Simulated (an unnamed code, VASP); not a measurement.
# Al2O3 (partly crystallised Al2O3): VASP beside the unnamed code

Aim: how closely do two programs agree when they are given the same cell, functional and k mesh? The cell is taken from a series of runs on this material, whose earlier steps may have relaxed, scaled, displaced or heated it; both programs get it as it stands.

Calculated with the unnamed code; plane waves, with VASP 6.6.1 beside it; PBE.

### 1. Set-up

The cell holds 155 atoms: 62 Al and 93 O. Cell: a = 11.819 Å, b = 11.819 Å, c = 11.819 Å, α = 90.0°, β = 90.0°, γ = 90.0°. As first built, before any earlier steps moved the atoms or strained the cell (in the runner's words): 155 atoms (62 Al, 93 O) placed at random at 3.18 g/cm^3, melted at 5000 K for 10 ps at fixed volume with the Morse and Coulomb pair potential with partial charges (Pedone, Malavasi, Menziani, Cormack and Segre, J. Phys. Chem. B 110, 11780 (2006)). Quenched from 5000 K to 300 K at 20 K/ps and fixed volume, held 5 ps, then minimised at fixed cell.

### 2. VASP: single point, PBE

A single point takes one fixed geometry, so differences don't come from the geometry; what else differs is listed under the comparison.

Lines of VASP's logs that name or quote its potential files are left out.

Contents of INCAR:

```
SYSTEM = Al2O3
PREC = Accurate
ENCUT = 600
EDIFF = 1E-06
NELM = 120
ISMEAR = 0
SIGMA = 0.05
LREAL = Auto
ALGO = Normal
GGA = PE
NBANDS = 480
LORBIT = 11
LWAVE = .FALSE.
LCHARG = .FALSE.
ISIF = 2
LASPH = .TRUE.
GGA_COMPAT = .FALSE.
EFERMI = MIDGAP
```

Contents of POSCAR:

```
Al2O3
1.0
   11.8191000000      0.0000000000      0.0000000000
    0.0000000000     11.8191000000      0.0000000000
    0.0000000000      0.0000000000     11.8191000000
Al O
62 93
Direct
    0.5419800000      0.4304800000      0.3236200000
    0.3971900000      0.6968600000      0.0820300000
    0.3993500000      0.3087600000      0.4883400000
    0.4935100000      0.4653700000      0.0035600000
    0.3989600000      0.5612000000      0.5001300000
    0.5955600000      0.8508000000      0.1594400000
    0.5409700000      0.6962600000      0.6621900000
    0.7723800000      0.8096800000      0.5586500000
    0.5324300000      0.1722200000      0.0052300000
    0.3943300000      0.8269500000      0.5130800000
    0.8854200000      0.6845600000      0.7606200000
    0.7554500000      0.2977300000      0.0611900000
    0.1539500000      0.9491500000      0.2456900000
    0.1115800000      0.8078700000      0.8321600000
    0.3925400000      0.4534500000      0.7522000000
    0.5019300000      0.1974100000      0.6710800000
    0.9149800000      0.0475200000      0.4745100000
    0.1527100000      0.8601000000      0.5041600000
    0.2498600000      0.4549400000      0.3329600000
    0.1548300000      0.2083000000      0.2535900000
    0.7926900000      0.1841200000      0.6618800000
    0.9289000000      0.0453400000      0.8872000000
    0.3804000000      0.0683900000      0.1676000000
    0.6670600000      0.5278200000      0.1502700000
    0.9174100000      0.3483400000      0.1873400000
    0.5463000000      0.9255900000      0.6584400000
    0.0222100000      0.5859800000      0.2658700000
    0.2826700000      0.9147700000      0.9905200000
    0.1297600000      0.5636800000      0.8347700000
    0.6336900000      0.1780300000      0.2476800000
[... 119 atom lines left out ...]
    0.6244800000      0.5710800000      0.3119600000
    0.3863600000      0.0553400000      0.3304400000
    0.8584700000      0.8257600000      0.0371500000
    0.7720600000      0.4164800000      0.1560200000
    0.1629700000      0.0757400000      0.3325800000
    0.1472500000      0.5622000000      0.6719000000
```

Contents of KPOINTS:

```
Automatic mesh
0
Gamma
1 1 1
0 0 0
```

The projector-augmented-wave data sets are Al and O (PBE family, release 64).

Launch:

```
$ export OMP_NUM_THREADS=3
$ mpirun -np 1 vasp_gam
```

Numbers of over 12 decimals in the logs are rounded to 6 here.

What it wrote:

```text
[banner, memory and clock lines left out]
running    1 mpi-ranks, on    1 nodes
[...]
Offloading initialized ...    1 GPUs detected
[...]
LDA part: xc-table for (Slater+PW92), standard interpolation
 POSCAR, INCAR and KPOINTS ok, starting setup
[...]
entering main loop
       N       E                     dE             d eps       ncg     rms          rms(c)
DAV:   1     0.670073453515E+04    0.67007E+04   -0.47445E+05   968   0.172E+03
DAV:   2    -0.703683070086E+03   -0.74044E+04   -0.71553E+04  1176   0.379E+02
DAV:   3    -0.128217767769E+04   -0.57849E+03   -0.57424E+03  1136   0.110E+02
DAV:   4    -0.129299674346E+04   -0.10819E+02   -0.10771E+02  1136   0.165E+01
[...]
DAV:  17    -0.114353071277E+04    0.14195E-04   -0.10131E-04  1136   0.209E-02    0.127E-02
DAV:  18    -0.114353071292E+04   -0.15074E-06   -0.27003E-05  1120   0.894E-03    0.735E-03
DAV:  19    -0.114353071231E+04    0.61245E-06   -0.51620E-06  1072   0.501E-03
   1 F= -.11435307E+04 E0= -.11435307E+04  d E =0.000000E+00
```

OUTCAR, selected parts (step 2):

```text
  FREE ENERGIE OF THE ION-ELECTRON SYSTEM (eV)
  ---------------------------------------------------
  free  energy   TOTEN  =     -1143.5307123079 eV

  energy  without entropy=    -1143.5307123079  energy(sigma->0) =    -1143.53071231

[... 1 further part left out ...]
```

The run ends at a pressure of -5.41 GPa, with forces up to 0.057 eV/Å.

### 3. The unnamed code: single point, PBE

The unnamed code runs on its PAW soft_1 files.

The same cell, functional, mesh and smearing now go to the unnamed code, which takes its cutoff from its data sets.

Contents of input.yaml:

```yaml
crystal:
  lattice:
    - [11.8191, 0.0, 0.0]
    - [0.0, 11.8191, 0.0]
    - [0.0, 0.0, 11.8191]
  atoms:
    - { symbol: Al, position: [0.54198, 0.43048, 0.32362] }
    - { symbol: Al, position: [0.39719, 0.69686, 0.08203] }
    - { symbol: Al, position: [0.39935, 0.30876, 0.48834] }
    - { symbol: Al, position: [0.49351, 0.46537, 0.00356] }
    - { symbol: Al, position: [0.39896, 0.5612, 0.50013] }
    - { symbol: Al, position: [0.59556, 0.8508, 0.15944] }
    - { symbol: Al, position: [0.54097, 0.69626, 0.66219] }
    - { symbol: Al, position: [0.77238, 0.80968, 0.55865] }
    - { symbol: Al, position: [0.53243, 0.17222, 0.00523] }
    - { symbol: Al, position: [0.39433, 0.82695, 0.51308] }
    - { symbol: Al, position: [0.88542, 0.68456, 0.76062] }
    - { symbol: Al, position: [0.75545, 0.29773, 0.06119] }
    - { symbol: Al, position: [0.15395, 0.94915, 0.24569] }
    - { symbol: Al, position: [0.11158, 0.80787, 0.83216] }
    - { symbol: Al, position: [0.39254, 0.45345, 0.7522] }
    - { symbol: Al, position: [0.50193, 0.19741, 0.67108] }
    - { symbol: Al, position: [0.91498, 0.04752, 0.47451] }
    - { symbol: Al, position: [0.15271, 0.8601, 0.50416] }
    - { symbol: Al, position: [0.24986, 0.45494, 0.33296] }
    - { symbol: Al, position: [0.15483, 0.2083, 0.25359] }
    - { symbol: Al, position: [0.79269, 0.18412, 0.66188] }
    - { symbol: Al, position: [0.9289, 0.04534, 0.8872] }
    - { symbol: Al, position: [0.3804, 0.06839, 0.1676] }
    - { symbol: Al, position: [0.66706, 0.52782, 0.15027] }
    - { symbol: Al, position: [0.91741, 0.34834, 0.18734] }
    - { symbol: Al, position: [0.5463, 0.92559, 0.65844] }
    - { symbol: Al, position: [0.02221, 0.58598, 0.26587] }
    - { symbol: Al, position: [0.28267, 0.91477, 0.99052] }
    - { symbol: Al, position: [0.12976, 0.56368, 0.83477] }
    - { symbol: Al, position: [0.63369, 0.17803, 0.24768] }
[... 119 atom lines left out ...]
    - { symbol: O, position: [0.62448, 0.57108, 0.31196] }
    - { symbol: O, position: [0.38636, 0.05534, 0.33044] }
    - { symbol: O, position: [0.85847, 0.82576, 0.03715] }
    - { symbol: O, position: [0.77206, 0.41648, 0.15602] }
    - { symbol: O, position: [0.16297, 0.07574, 0.33258] }
    - { symbol: O, position: [0.14725, 0.5622, 0.6719] }
kpoints:
  mp_grid: { grid: [1, 1, 1] }
hamiltonian:
  xc: pbe
  pseudopotentials: { kind: paw, paw: { folder: soft_1 } }
scf:
  occupations: { method: gaussian, width: 0.05 }
output:
  forces: true
  stress: true
  populations: true
  dos:
    method: { smearing: { sigma: 0.1 } }
    de: 0.1
    projected: { site_lists: { Al: [Al], O: [O] } }
  eigenvalues: true
  write_density: true
  write_potential: true
  volumetric_format: npy
```

Launch:

```
$ dft run input.yaml --threads 8 --pin off --max-ram 15872MiB --backend cpu --events-out ev --progress --plain --runs-dir out
```

What it wrote:

```text
Engine: dft, aarch64-unknown-linux-gnu
Pseudopotentials: kind: paw
Pseudopotential: Al, paw, valence charge 3, recommended cutoff 420 eV (normal), soft_1/Al.paw
Pseudopotential: O, paw, valence charge 6, recommended cutoff 420 eV (normal), soft_1/O.paw
Functional definition: PBE
  parameter kappa = 0.804
  parameter beta = 0.066725
  exchange = pbe_x(kappa = kappa, mu = beta*pi^2/3)
  correlation = pbe_c(beta = beta)
Crystal: 155 atoms, lattice volume = 1651.023 Å³
Basis set: ecut = 420 eV, 32423 PW (Γ), exchange–correlation on 160×160×160 points (8 copies of the dense FFT grid, shifted against one another)
Bands: 527, of which v1, the nominal top of the filled ones, is band 372 counted from 1 (371 counted from 0)
Symmetry: 1 space group operations
Space group: P1 (ITA 1), of the structure as read, at distance tolerance 1.2e-4 Å
k-points: 1
Non-local potential: Al, projectors of the file, l = 0: 2, l = 1: 2, l = 2: 1
Non-local potential: O, projectors of the file, l = 0: 2, l = 1: 2, l = 2: 1
PAW form: soft (Blöchl's): semilocal exchange-correlation on the pseudo side does not see the compensation charge
PAW one-centre angular grid: Al, 110 points (default); XC on 64 Gauss nodes
PAW one-centre angular grid: O, 110 points (default); XC on 64 Gauss nodes
Initial density: superposition of atomic densities (chi_scale 0.1, normalization cell, long waves kept (reshape's long-wave potential 0.07 eV rms))
Initial wavefunctions: pseudopotential atomic-orbital guess
Functional: x = pbe(κ = 0.804, μ = 0.219515), c = pbe(β = 0.066725)
SCF iter   1: F=—  HF=-86382.622427 eV  |F-HF|=—  |Δ(HF+E_count)|=         —  Δρ=1.24e-1  dr2=2.59e2  ethr=3.10e-3  ⟨swp⟩=6.0  Hψ=2213  notcnv=0  defer=59
preconditioner: auto → Resta (q_TF=auto, 2.389 Å⁻¹)  ε∞=3.2  [insulator: Δε(μ)=5.394 eV  Ē_g=16.819 eV  σ=0.050 eV  W_gap=1.00  n_scr=388 (ndim 8)  ℏωp=24.9 eV  f_vac=0.008  D(μ)=0.00/eV (n_scr^D=0)  ε∞_Penn≈3.2]
SCF iter   2: F=—  HF=-86315.862800 eV  |F-HF|=—  |Δ(HF+E_count)|=    6.68e1  Δρ=4.47e-2  dr2=1.65e1  ethr=3.10e-3  ⟨swp⟩=3.0  Hψ=992  notcnv=0  defer=148
SCF iter   3: F=—  HF=-86313.629629 eV  |F-HF|=—  |Δ(HF+E_count)|=    2.23e0  Δρ=2.24e-2  dr2=5.71e0  ethr=2.22e-3  ⟨swp⟩=2.0  Hψ=614  notcnv=0  defer=148
SCF iter   4: F=—  HF=-86313.390425 eV  |F-HF|=—  |Δ(HF+E_count)|=   2.39e-1  Δρ=1.84e-3  dr2=5.72e-2  ethr=7.68e-4  ⟨swp⟩=4.0  Hψ=762  notcnv=0  defer=148
SCF iter   5: F=—  HF=-86313.447985 eV  |F-HF|=—  |Δ(HF+E_count)|=   5.76e-2  Δρ=6.20e-4  dr2=7.12e-3  ethr=7.69e-6  ⟨swp⟩=2.0  Hψ=894  notcnv=0  defer=148
SCF iter   6: F=—  HF=-86313.452486 eV  |F-HF|=—  |Δ(HF+E_count)|=   4.50e-3  Δρ=1.78e-4  dr2=7.67e-4  ethr=9.57e-7  ⟨swp⟩=2.0  Hψ=661  notcnv=0  defer=148
SCF iter   7: F=—  HF=-86313.453439 eV  |F-HF|=—  |Δ(HF+E_count)|=   9.52e-4  Δρ=5.94e-5  dr2=6.69e-5  ethr=1.03e-7  ⟨swp⟩=2.0  Hψ=661  notcnv=0  defer=148
SCF iter   8: F=—  HF=-86313.452506 eV  |F-HF|=—  |Δ(HF+E_count)|=   9.32e-4  Δρ=2.18e-5  dr2=6.74e-6  ethr=8.99e-9  ⟨swp⟩=2.0  Hψ=899  notcnv=0  defer=148
SCF iter   9: F=—  HF=-86313.452513 eV  |F-HF|=—  |Δ(HF+E_count)|=   6.40e-6  Δρ=8.21e-6  dr2=9.60e-7  ethr=9.06e-10  ⟨swp⟩=2.0  Hψ=748  notcnv=0  defer=148
SCF iter  10: F=-86313.452513 eV  HF=-86313.452513 eV  |F-HF|=1.15e-8  |Δ(HF+E_count)|=   6.19e-7  Δρ=2.07e-6  dr2=5.42e-8  ethr=1.34e-11  ⟨swp⟩=23.0  Hψ=5041  notcnv=0
SCF 1 converged in 10 iterations: F = -86313.452513 eV  dr2 = 5.42e-8
  greatest PAW one-centre occupation: 0.861 electrons in one spin orbital (limit 2), on the O atom at site 106 (counted from 0), in its partial waves of l = 0
SCF converged after 10 iterations
Free energy (F): -86313.452513 eV
Harris-Foulkes:  -86313.452513 eV  (|F-HF|=1.15e-8)
Internal energy: -86313.452513 eV  (E = F + TS)
E sigma→0 (E₀):  -86313.452513 eV
Fermi energy:    7.519037 eV
--- Per-component energies (eV) ---
  E_band       = -863.174145
  E_kinetic    = 17430.700737
  E_local      = -38428.797001  (includes V_loc(G=0)·N_el)
  E_nonlocal   = 5434.864155
  E_hartree    = 14715.173663
  E_xc         = -9093.968339
  E_vxc        = -10437.332350  (∫ρ·V_xc dr)
  E_paw        = -44273.410434  (= ΣΔE_a)
  E_vpaw       = -4293.034560  (= ΣTr[D̂ρ^β])
  E_aug_tail   = 0.072871  (compensation charges beyond the density's cutoff)
  E_ewald      = -32098.088164
  E_smearing   = -0.000000  (= −TS)
  E_closure    = 0.000000  (closes the sum)
  Σ components = -86313.452513   (vs F -86313.452513, Δ=0.00e0)
--- Forces (eV/Å), atoms counted from 1 ---
  atom   1  Al     0.01407142     0.03189791    -0.00325236
  atom   2  Al     0.01759931     0.02166997     0.01201027
  atom   3  Al     0.01998588    -0.00156981     0.00761482
  atom   4  Al     0.00845084    -0.01115316    -0.00889222
  atom   5  Al     0.01109434    -0.00053681    -0.00499133
  atom   6  Al     0.00449482     0.02202729     0.01408846
[...]
-0.078004      -6.052957       1.121165
        0.377660       1.121165      -4.491200
  P = ⅓ Tr σ = -5.0753 GPa (-50.753 kbar)
--- Band table (eV) ---
  k-point 0: bands = [... 368 lower, 5.4010, 5.5655, 5.6666, 5.8460, 9.1920, 10.6675, 10.8906, 11.0942, ... 151 higher]
--- Löwdin populations: 155 sites ---
  site symbol       q [e]
     0     Al      1.7092
     1     Al      1.6561
     2     Al      1.7175
     3     Al      1.7202
     4     Al      1.7414
     5     Al      1.7017
     6     Al      1.7146
     7     Al      1.6375
     8     Al      1.7154
     9     Al      1.7504
    10     Al      1.6256
    11     Al      1.6446
    12     Al      1.6497
    13     Al      1.6960
    14     Al      1.6518
    15     Al      1.7409
    16     Al      1.6956
    17     Al      1.6753
    18     Al      1.7180
    19     Al      1.6610
    20     Al      1.6818
    21     Al      1.6405
    22     Al      1.7189
    23     Al      1.7041
[...]
147      O      6.8051
   148      O      6.7845
   149      O      6.7685
   150      O      6.8343
   151      O      6.8299
   152      O      6.8295
   153      O      6.8255
   154      O      6.8348
  spilling = 0.008042 (of n_electrons = 744.000000)
```

The job ended after 24 s (8 threads of Arm Neoverse V2, shared host; peak memory 2.4 GiB).

### 4. Comparison

Known differences besides the potentials themselves: the cutoff is 420 eV in the unnamed code and 600 eV in VASP (PREC = Accurate, projectors in real space). Total energies have different zeros and are not compared.

Both answers:

| quantity | unnamed code | VASP | difference |
| --- | --- | --- | --- |
| pressure (GPa) | -5.08 | -5.41 | +0.34 |
| gap on the k mesh (eV) | 3.346 | 3.333 | +0.013 |

The largest component of a force difference here is 23 meV/Å. A gap on the mesh is an upper bound, since the band edges may lie between its points.

### 5. Results

- difference in gap on the k mesh (single point, PBE): 0.013 eV
- r.m.s. force difference (single point, PBE): 7.2 meV/Å

In words: The r.m.s. force difference is 7.2 meV/Å (single point, PBE), within the 12 meV/Å picked in this series as the mark of a large difference. How closely two codes agree says nothing of how well the functional describes the real material.

[Lines on the potential files, build, host, timing and source positions are cut from VASP's logs without a mark.]

[Logs are printed without paths, hosts, clocks, repeated set-up lines and the standing remarks that a program may print on its own settings, such as how far it seeks lower states.]

[Hosts, paths, dates, database ids (printed as entryN), source tags and the programs' standing remarks are cut or masked in the printed files.]

[VASP runs that did not converge can be left out without a line of their own.]
